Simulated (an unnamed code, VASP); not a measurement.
## Cross-check of BeSe between VASP and the unnamed code

Wanted: the spread between two codes on one cell, functional and k mesh. The cell is taken from a series of VASP runs on this material, whose earlier steps may have relaxed, scaled or displaced it; both programs get it as it stands. Other levels of theory on this material are compared in a session of their own.

Program: the unnamed code. Level of theory: plane waves, with VASP 6.6.1 beside it; band structure at LDA, spin-orbit coupling. Results are calculated unless marked as measured.

## 1. Set-up

Symmetry: F-43m, No. 216, cubic system. Conventional cell: a = 5.070 Å, b = 5.070 Å, c = 5.070 Å, α = 90.00°, β = 90.00°, γ = 90.00°. Nearest to Be lie 4 Se at 2.20 Å. Nearest to Se lie 4 Be at 2.20 Å. Farther neighbours and most contacts between anions are not listed.

## 2. The unnamed code: band structure, LDA, spin-orbit coupling

The unnamed code runs on its fully relativistic PAW (standard-fr) files.

Levels along a path test the potential and the projectors away from the mesh points.

Contents of input.yaml:

```yaml
crystal:
  lattice:
    - [0.0, 2.535, 2.535]
    - [2.535, 0.0, 2.535]
    - [2.535, 2.535, 0.0]
  atoms:
    - { symbol: Be, position: [0.0, 0.0, 0.0] }
    - { symbol: Se, position: [0.25, 0.25, 0.25] }
hamiltonian:
  xc: lda
  pseudopotentials: { kind: paw_fr }
magnetization:
  noncollinear: true
  spin_orbit: true
kpoints:
  mp_grid: { grid: [10, 10, 10] }
  band_path:
    path:
      - [0.0, 0.0, 0.0]
      - [0.16667, 0.0, 0.16667]
      - [0.33333, 0.0, 0.33333]
      - [0.5, 0.0, 0.5]
      - [0.5, 0.08333, 0.58333]
      - [0.5, 0.18333, 0.68333]
      - [0.5, 0.25, 0.75]
      - [0.45, 0.3, 0.75]
      - [0.40833, 0.34167, 0.75]
      - [0.35, 0.35, 0.7]
      - [0.225, 0.225, 0.45]
      - [0.075, 0.075, 0.15]
      - [0.03333, 0.03333, 0.03333]
      - [0.23333, 0.23333, 0.23333]
      - [0.4, 0.4, 0.4]
      - [0.51667, 0.46667, 0.51667]
      - [0.55833, 0.38333, 0.55833]
      - [0.60833, 0.28333, 0.60833]
      - [0.60833, 0.25, 0.64167]
      - [0.55833, 0.25, 0.69167]
      - [0.51667, 0.25, 0.73333]
      - [0.5, 0.3, 0.7]
      - [0.5, 0.38333, 0.61667]
      - [0.5, 0.48333, 0.51667]
      - [0.475, 0.475, 0.55]
      - [0.425, 0.425, 0.65]
      - [0.38333, 0.38333, 0.73333]
      - [0.59167, 0.18333, 0.59167]
      - [0.55, 0.1, 0.55]
      - [0.5, 0.0, 0.5]
    npoints: 1
scf:
  occupations: { method: gaussian, width: 0.02 }
  n_extra_bands: 14
output:
  forces: true
  stress: true
  eigenvalues: true
```

On the command line:

```sh
$ dft run input.yaml --threads 2 --pin off --max-ram 4608MiB --backend cpu --events-out ev --progress --plain --runs-dir out
```

Numbers of over 12 decimals in the logs are rounded to 6 here.

The log of the run:

```text
scf.n_extra_bands = 14 over 18 filled bands (N_el = 18.0): the run solves 32 bands
Engine: dft, aarch64-unknown-linux-gnu
Pseudopotentials: kind: paw_fr
Pseudopotential: Be, paw_fr, valence charge 2, recommended cutoff 420 eV (normal), Be.paw#standard-fr
Pseudopotential: Se, paw_fr, valence charge 16, recommended cutoff 420 eV (normal), Se.paw#standard-fr
Functional definition: SPW92
  exchange = slater_x
  correlation = pw_c
non-collinear run that drives no moment, with spin-orbit: no starting moment large enough to seed its density (crystal.atoms[].spin), no starting occupations that ask for one, no magnetisation constraint and no magnetic field, so the semilocal B_xc is pinned to zero
Crystal: 2 atoms, lattice volume = 32.581 Å³
Basis set: ecut = 420 eV, 609 PW (Γ)
Bands: 32, of which v1, the nominal top of the filled ones, is band 18 counted from 1 (17 counted from 0)
Symmetry: 24 space group operations + 24 with time reversal
Magnetic group: BNS 216.75 (UNI 1577), of the structure as read, at distance tolerance 3.2e-5 Å
k-points: 47 of 1000 (time reversal used)
Projection manifold: j_resolved (fully-relativistic pseudo-atomic orbitals)
Non-local potential: Be, projectors of the file, l = 0: 2, l = 1: 4, l = 2: 2
Non-local potential: Se, projectors of the file, l = 0: 2, l = 1: 4, l = 2: 6, l = 3: 2
PAW form: soft (Blöchl's): semilocal exchange-correlation on the pseudo side does not see the compensation charge
PAW frozen core: Be, regenerated for the run's functional, and the local potential with it (the file was generated under x = pbe(κ = 0.804, μ = 0.219515), c = pbe(β = 0.066725))
PAW frozen core: Se, regenerated for the run's functional, and the local potential with it (the file was generated under x = pbe(κ = 0.804, μ = 0.219515), c = pbe(β = 0.066725))
PAW one-centre angular grid: Be, 110 points (default); XC on 64 Gauss nodes
PAW one-centre angular grid: Se, 590 points (default); XC on 64 Gauss nodes
Initial density: superposition of atomic densities (chi_scale 0.1, normalization cell, long waves kept (reshape's long-wave potential 0.00 eV rms))
Initial wavefunctions: pseudopotential atomic-orbital guess
Functional: x = slater, c = lda
SCF iter   1: F=—  HF=-5473.473296 eV  |F-HF|=—  |Δ(HF+E_count)|=         —  Δρ=3.85e-2  dr2=5.13e-1  dr2_m=0.00e0 (ungated)  ethr=3.10e-3  |M|=0.00e0 ∫|m|=0.00e0 μB  |m|>n=0.0e0 m-floor=0.0e0 τ_xc=0.0e0  β_m=0.30  ⟨swp⟩=7.7  Hψ=10279  notcnv=0  defer=128
preconditioner: auto → none  [insulator: Δε(μ)=2.546 eV  Ē_g=15.233 eV  σ=0.020 eV  W_gap=1.00  n_scr=8 (ndim 8)  ℏωp=18.4 eV  f_vac=0.000  D(μ)=0.00/eV (n_scr^D=0)  ε∞_Penn≈2.5]
SCF iter   2: F=—  HF=-5473.352347 eV  |F-HF|=—  |Δ(HF+E_count)|=   1.21e-1  Δρ=2.47e-2  dr2=1.96e-1  dr2_m=0.00e0 (ungated)  ethr=2.85e-3  |M|=0.00e0 ∫|m|=0.00e0 μB  |m|>n=0.0e0 m-floor=0.0e0 τ_xc=0.0e0  β_m=0.54  ⟨swp⟩=1.8  Hψ=2054  notcnv=0  defer=311
SCF iter   3: F=—  HF=-5473.286909 eV  |F-HF|=—  |Δ(HF+E_count)|=   6.54e-2  Δρ=2.40e-3  dr2=1.94e-3  dr2_m=0.00e0 (ungated)  ethr=1.09e-3  |M|=0.00e0 ∫|m|=0.00e0 μB  |m|>n=0.0e0 m-floor=0.0e0 τ_xc=0.0e0  β_m=0.52  ⟨swp⟩=2.0  Hψ=1772  notcnv=0  defer=342
SCF iter   4: F=—  HF=-5473.286488 eV  |F-HF|=—  |Δ(HF+E_count)|=   4.21e-4  Δρ=1.28e-3  dr2=2.18e-4  dr2_m=0.00e0 (ungated)  ethr=1.08e-5  |M|=0.00e0 ∫|m|=0.00e0 μB  |m|>n=0.0e0 m-floor=0.0e0 τ_xc=0.0e0  β_m=0.64  ⟨swp⟩=2.8  Hψ=2322  notcnv=0  defer=342
SCF iter   5: F=—  HF=-5473.286487 eV  |F-HF|=—  |Δ(HF+E_count)|=   1.31e-6  Δρ=2.37e-4  dr2=7.80e-6  dr2_m=0.00e0 (ungated)  ethr=1.21e-6  |M|=0.00e0 ∫|m|=0.00e0 μB  |m|>n=0.0e0 m-floor=0.0e0 τ_xc=0.0e0  β_m=0.67  ⟨swp⟩=1.0  Hψ=1170  notcnv=0  defer=342
SCF iter   6: F=—  HF=-5473.286486 eV  |F-HF|=—  |Δ(HF+E_count)|=   1.39e-6  Δρ=2.63e-5  dr2=2.26e-7  dr2_m=0.00e0 (ungated)  ethr=4.33e-8  |M|=0.00e0 ∫|m|=0.00e0 μB  |m|>n=0.0e0 m-floor=0.0e0 τ_xc=0.0e0  β_m=0.76  ⟨swp⟩=2.2  Hψ=2136  notcnv=0  defer=342
SCF iter   7: F=-5473.286486 eV  HF=-5473.286486 eV  |F-HF|=4.84e-10  |Δ(HF+E_count)|=   8.10e-8  Δρ=2.61e-6  dr2=7.24e-10  dr2_m=0.00e0 (ungated)  ethr=5.56e-10  |M|=0.00e0 ∫|m|=0.00e0 μB  |m|>n=0.0e0 m-floor=0.0e0 τ_xc=0.0e0  ⟨swp⟩=9.2  Hψ=8199  notcnv=0
SCF 1 converged in 7 iterations: F = -5473.286486 eV  dr2 = 7.24e-10
  greatest PAW one-centre occupation: 0.999 electrons in one spin orbital (limit 2), on the Se atom at site 1 (counted from 0), in its partial waves of l = 2
NSCF: frozen V_eff on 30 k-points
SCF converged after 7 iterations
Magnetization: |M| = 0.0000 μB,  M = (+0.0000, +0.0000, +0.0000) μB
Absolute magnetization: 0.0000 μB (∫|m|)
  site 0: m = (+0.0000, +0.0000, +0.0000) μB, |m| = 0.0000 μB  (R = 0.91 Å)
  site 1: m = (+0.0000, +0.0000, +0.0000) μB, |m| = 0.0000 μB  (R = 0.91 Å)
Free energy (F): -5473.286486 eV
Harris-Foulkes:  -5473.286486 eV  (|F-HF|=4.84e-10)
Internal energy: -5473.286486 eV  (E = F + TS)
E sigma→0 (E₀):  -5473.286486 eV
Fermi energy:    8.577370 eV
--- Per-component energies (eV) ---
  E_band       = -381.112329
  E_kinetic    = 141.340888
  E_local      = -2490.575540  (includes V_loc(G=0)·N_el)
  E_nonlocal   = -584.929065
  E_hartree    = 1230.273784
  E_xc         = -124.037417
  E_vxc        = -120.459071  (∫ρ·V_xc dr)
  E_paw        = -1881.898144  (= ΣΔE_a)
  E_vpaw       = 212.963428  (= ΣTr[D̂ρ^β])
  E_aug_tail   = -0.000596  (compensation charges beyond the density's cutoff)
  E_ewald      = -1765.714693
  E_core_change = 2.254298  (= ΣΔE_core)
  E_smearing   = -0.000000  (= −TS)
  E_closure    = 0.000000  (closes the sum)
  Σ components = -5473.286486   (vs F -5473.286486, Δ=0.00e0)
--- Forces (eV/Å), atoms counted from 1 ---
  atom   1  Be     0.00000000    -0.00000000     0.00000000
  atom   2  Se    -0.00000000    -0.00000000    -0.00000000
  max |Σ_I F_I| component: 3.45e-16 eV/Å
--- Stress (GPa, compression-positive) ---
        0.582049       0.000000      -0.000000
       -0.000000       0.582049       0.000000
       -0.000000       0.000000       0.582049
  P = ⅓ Tr σ = 0.5820 GPa (5.820 kbar)
--- Band table (eV; the first three rows and the last of 47) ---
  k-point 0: bands = [... 14 lower, 7.4586, 7.4586, 7.4586, 7.4586, 11.7966, 11.7966, 12.2439, 12.2439, ... 10 higher]
  k-point 1: bands = [... 14 lower, 7.0541, 7.0541, 7.3009, 7.3011, 11.8955, 11.8955, 12.4939, 12.4939, ... 10 higher]
  k-point 2: bands = [... 14 lower, 6.6852, 6.6852, 6.9532, 6.9535, 11.8596, 11.8596, 12.9852, 12.9852, ... 10 higher]
  k-point 46: bands = [... 14 lower, 3.3760, 3.4917, 3.8441, 3.8560, 12.5285, 12.5297, 13.8470, 13.8775, ... 10 higher]
```

The job ended after 14 s (2 threads of Arm Neoverse N1, shared host; peak memory 0.41 GiB).

## 3. VASP: band structure, LDA, spin-orbit coupling

The same cell, functional (in two slightly different forms), mesh and smearing now go to VASP, with its own data sets and cutoff.

Lines of VASP's logs that name or quote its potential files are left out.

Contents of INCAR:

```
SYSTEM = BeSe
PREC = Accurate
ENCUT = 400
EDIFF = 1E-06
NELM = 100
ISMEAR = 0
SIGMA = 0.02
LREAL = .FALSE.
ALGO = Normal
GGA = CA
LNONCOLLINEAR = .TRUE.
MAGMOM = 0 0 0 0 0 0
NBANDS = 20
GGA_COMPAT = .FALSE.
LASPH = .TRUE.
LSORBIT = .TRUE.
LORBIT = 11
LWAVE = .FALSE.
LCHARG = .FALSE.
KPAR = 4
ISIF = 2
```

Contents of POSCAR:

```
BeSe
1.0
    0.0000000000      2.5350000000      2.5350000000
    2.5350000000      0.0000000000      2.5350000000
    2.5350000000      2.5350000000      0.0000000000
Be Se
1 1
Direct
    0.0000000000      0.0000000000      0.0000000000
    0.2500000000      0.2500000000      0.2500000000
```

Contents of KPOINTS:

```
Automatic mesh
0
Gamma
10 10 10
0 0 0
```

Contents of KPOINTS_OPT:

```
Line mode
16
Line-mode
Reciprocal
  0.00000000   0.00000000   0.00000000 GAMMA
  0.50000000   0.00000000   0.50000000 X

  0.50000000   0.00000000   0.50000000 X
  0.50000000   0.25000000   0.75000000 W

  0.50000000   0.25000000   0.75000000 W
  0.37500000   0.37500000   0.75000000 K

  0.37500000   0.37500000   0.75000000 K
  0.00000000   0.00000000   0.00000000 GAMMA

  0.00000000   0.00000000   0.00000000 GAMMA
  0.50000000   0.50000000   0.50000000 L

  0.50000000   0.50000000   0.50000000 L
  0.62500000   0.25000000   0.62500000 U

  0.62500000   0.25000000   0.62500000 U
  0.50000000   0.25000000   0.75000000 W

  0.50000000   0.25000000   0.75000000 W
  0.50000000   0.50000000   0.50000000 L

  0.50000000   0.50000000   0.50000000 L
  0.37500000   0.37500000   0.75000000 K

  0.62500000   0.25000000   0.62500000 U
  0.50000000   0.00000000   0.50000000 X
```

Potentials, in the order of the species: Be and Se (LDA family, release 64).

On the command line:

```sh
$ mpirun -np 4 vasp_ncl
```

The log of the run:

```text
[banner, memory and clock lines left out]
running    4 mpi-ranks, on    1 nodes
 distrk:  each k-point on    1 cores,    4 groups
 distr:  one band on    1 cores,    1 groups

 POSCAR found type information on POSCAR BeSe
 POSCAR found :  2 types and       2 ions
 LDA part: xc-table for (Slater(with rela. corr.)+CA(PZ))
 , standard interpolation
 POSCAR, INCAR and KPOINTS ok, starting setup
 FFT: planning ... GRIDC
 FFT: planning ... GRID_SOFT
 FFT: planning ... GRID
 WAVECAR not read
 entering main loop
       N       E                     dE             d eps       ncg     rms          rms(c)
DAV:   1     0.205329654649E+02    0.20533E+02   -0.27180E+03  2920   0.554E+02
DAV:   2    -0.858437082384E+01   -0.29117E+02   -0.26888E+02  4068   0.115E+02
DAV:   3    -0.102279940791E+02   -0.16436E+01   -0.16318E+01  3600   0.264E+01
DAV:   4    -0.102375149835E+02   -0.95209E-02   -0.95190E-02  3572   0.230E+00
DAV:   5    -0.102375532241E+02   -0.38241E-04   -0.38240E-04  3396   0.151E-01    0.376E+00
DAV:   6    -0.100886607973E+02    0.14889E+00   -0.48207E-02  3360   0.143E+00    0.227E+00
DAV:   7    -0.100257217308E+02    0.62939E-01   -0.79714E-02  3452   0.185E+00    0.579E-01
DAV:   8    -0.100260795666E+02   -0.35784E-03   -0.34512E-03  3316   0.375E-01    0.220E-01
DAV:   9    -0.100260688108E+02    0.10756E-04   -0.39265E-04  3308   0.146E-01    0.749E-02
DAV:  10    -0.100260558187E+02    0.12992E-04   -0.21185E-05  3400   0.311E-02    0.215E-02
DAV:  11    -0.100260583549E+02   -0.25363E-05   -0.27179E-06  3320   0.105E-02    0.234E-03
DAV:  12    -0.100260583321E+02    0.22873E-07   -0.12890E-07  1984   0.287E-03
   1 F= -.10026058E+02 E0= -.10026058E+02  d E =-.797535E-15  mag=     0.0000    -0.0000     0.0000
 Start KPOINTS_OPT (optional k-point list driver)
k-point batch [1-73\160]
       N       E                     dE             ncg
DAV:   1     0.133553940444E+04   -0.11738E+05     2920
DAV:   2    -0.754784584145E+03   -0.20903E+04     4100
DAV:   3    -0.868124612856E+03   -0.11334E+03     3608
DAV:   4    -0.868721073412E+03   -0.59646E+00     3448
DAV:   5    -0.868723478957E+03   -0.24055E-02     3416
DAV:   6    -0.868723498024E+03   -0.19067E-04     3556
DAV:   7    -0.868723498211E+03   -0.18746E-06     2824
[...]
k-point batch [147-160\160]
       N       E                     dE             ncg
DAV:   1     0.158220187040E+05   -0.36626E+04      560
DAV:   2     0.154376479120E+05   -0.38437E+03      796
DAV:   3     0.154198671995E+05   -0.17781E+02      764
DAV:   4     0.154197805150E+05   -0.86684E-01      740
DAV:   5     0.154197801794E+05   -0.33555E-03      716
DAV:   6     0.154197801771E+05   -0.23482E-05      740
DAV:   7     0.154197801771E+05   -0.18121E-07      624
```

[end of part 1 of 2]

[Lines on the potential files, build, host, timing and source positions are cut from VASP's logs without a mark.]

[Logs are printed without paths, hosts, clocks, repeated set-up lines and the standing remarks that a program may print on its own settings, such as how far it seeks lower states.]

[Hosts, paths, dates, database ids (printed as entryN), source tags and the programs' standing remarks are cut or masked in the printed files.]
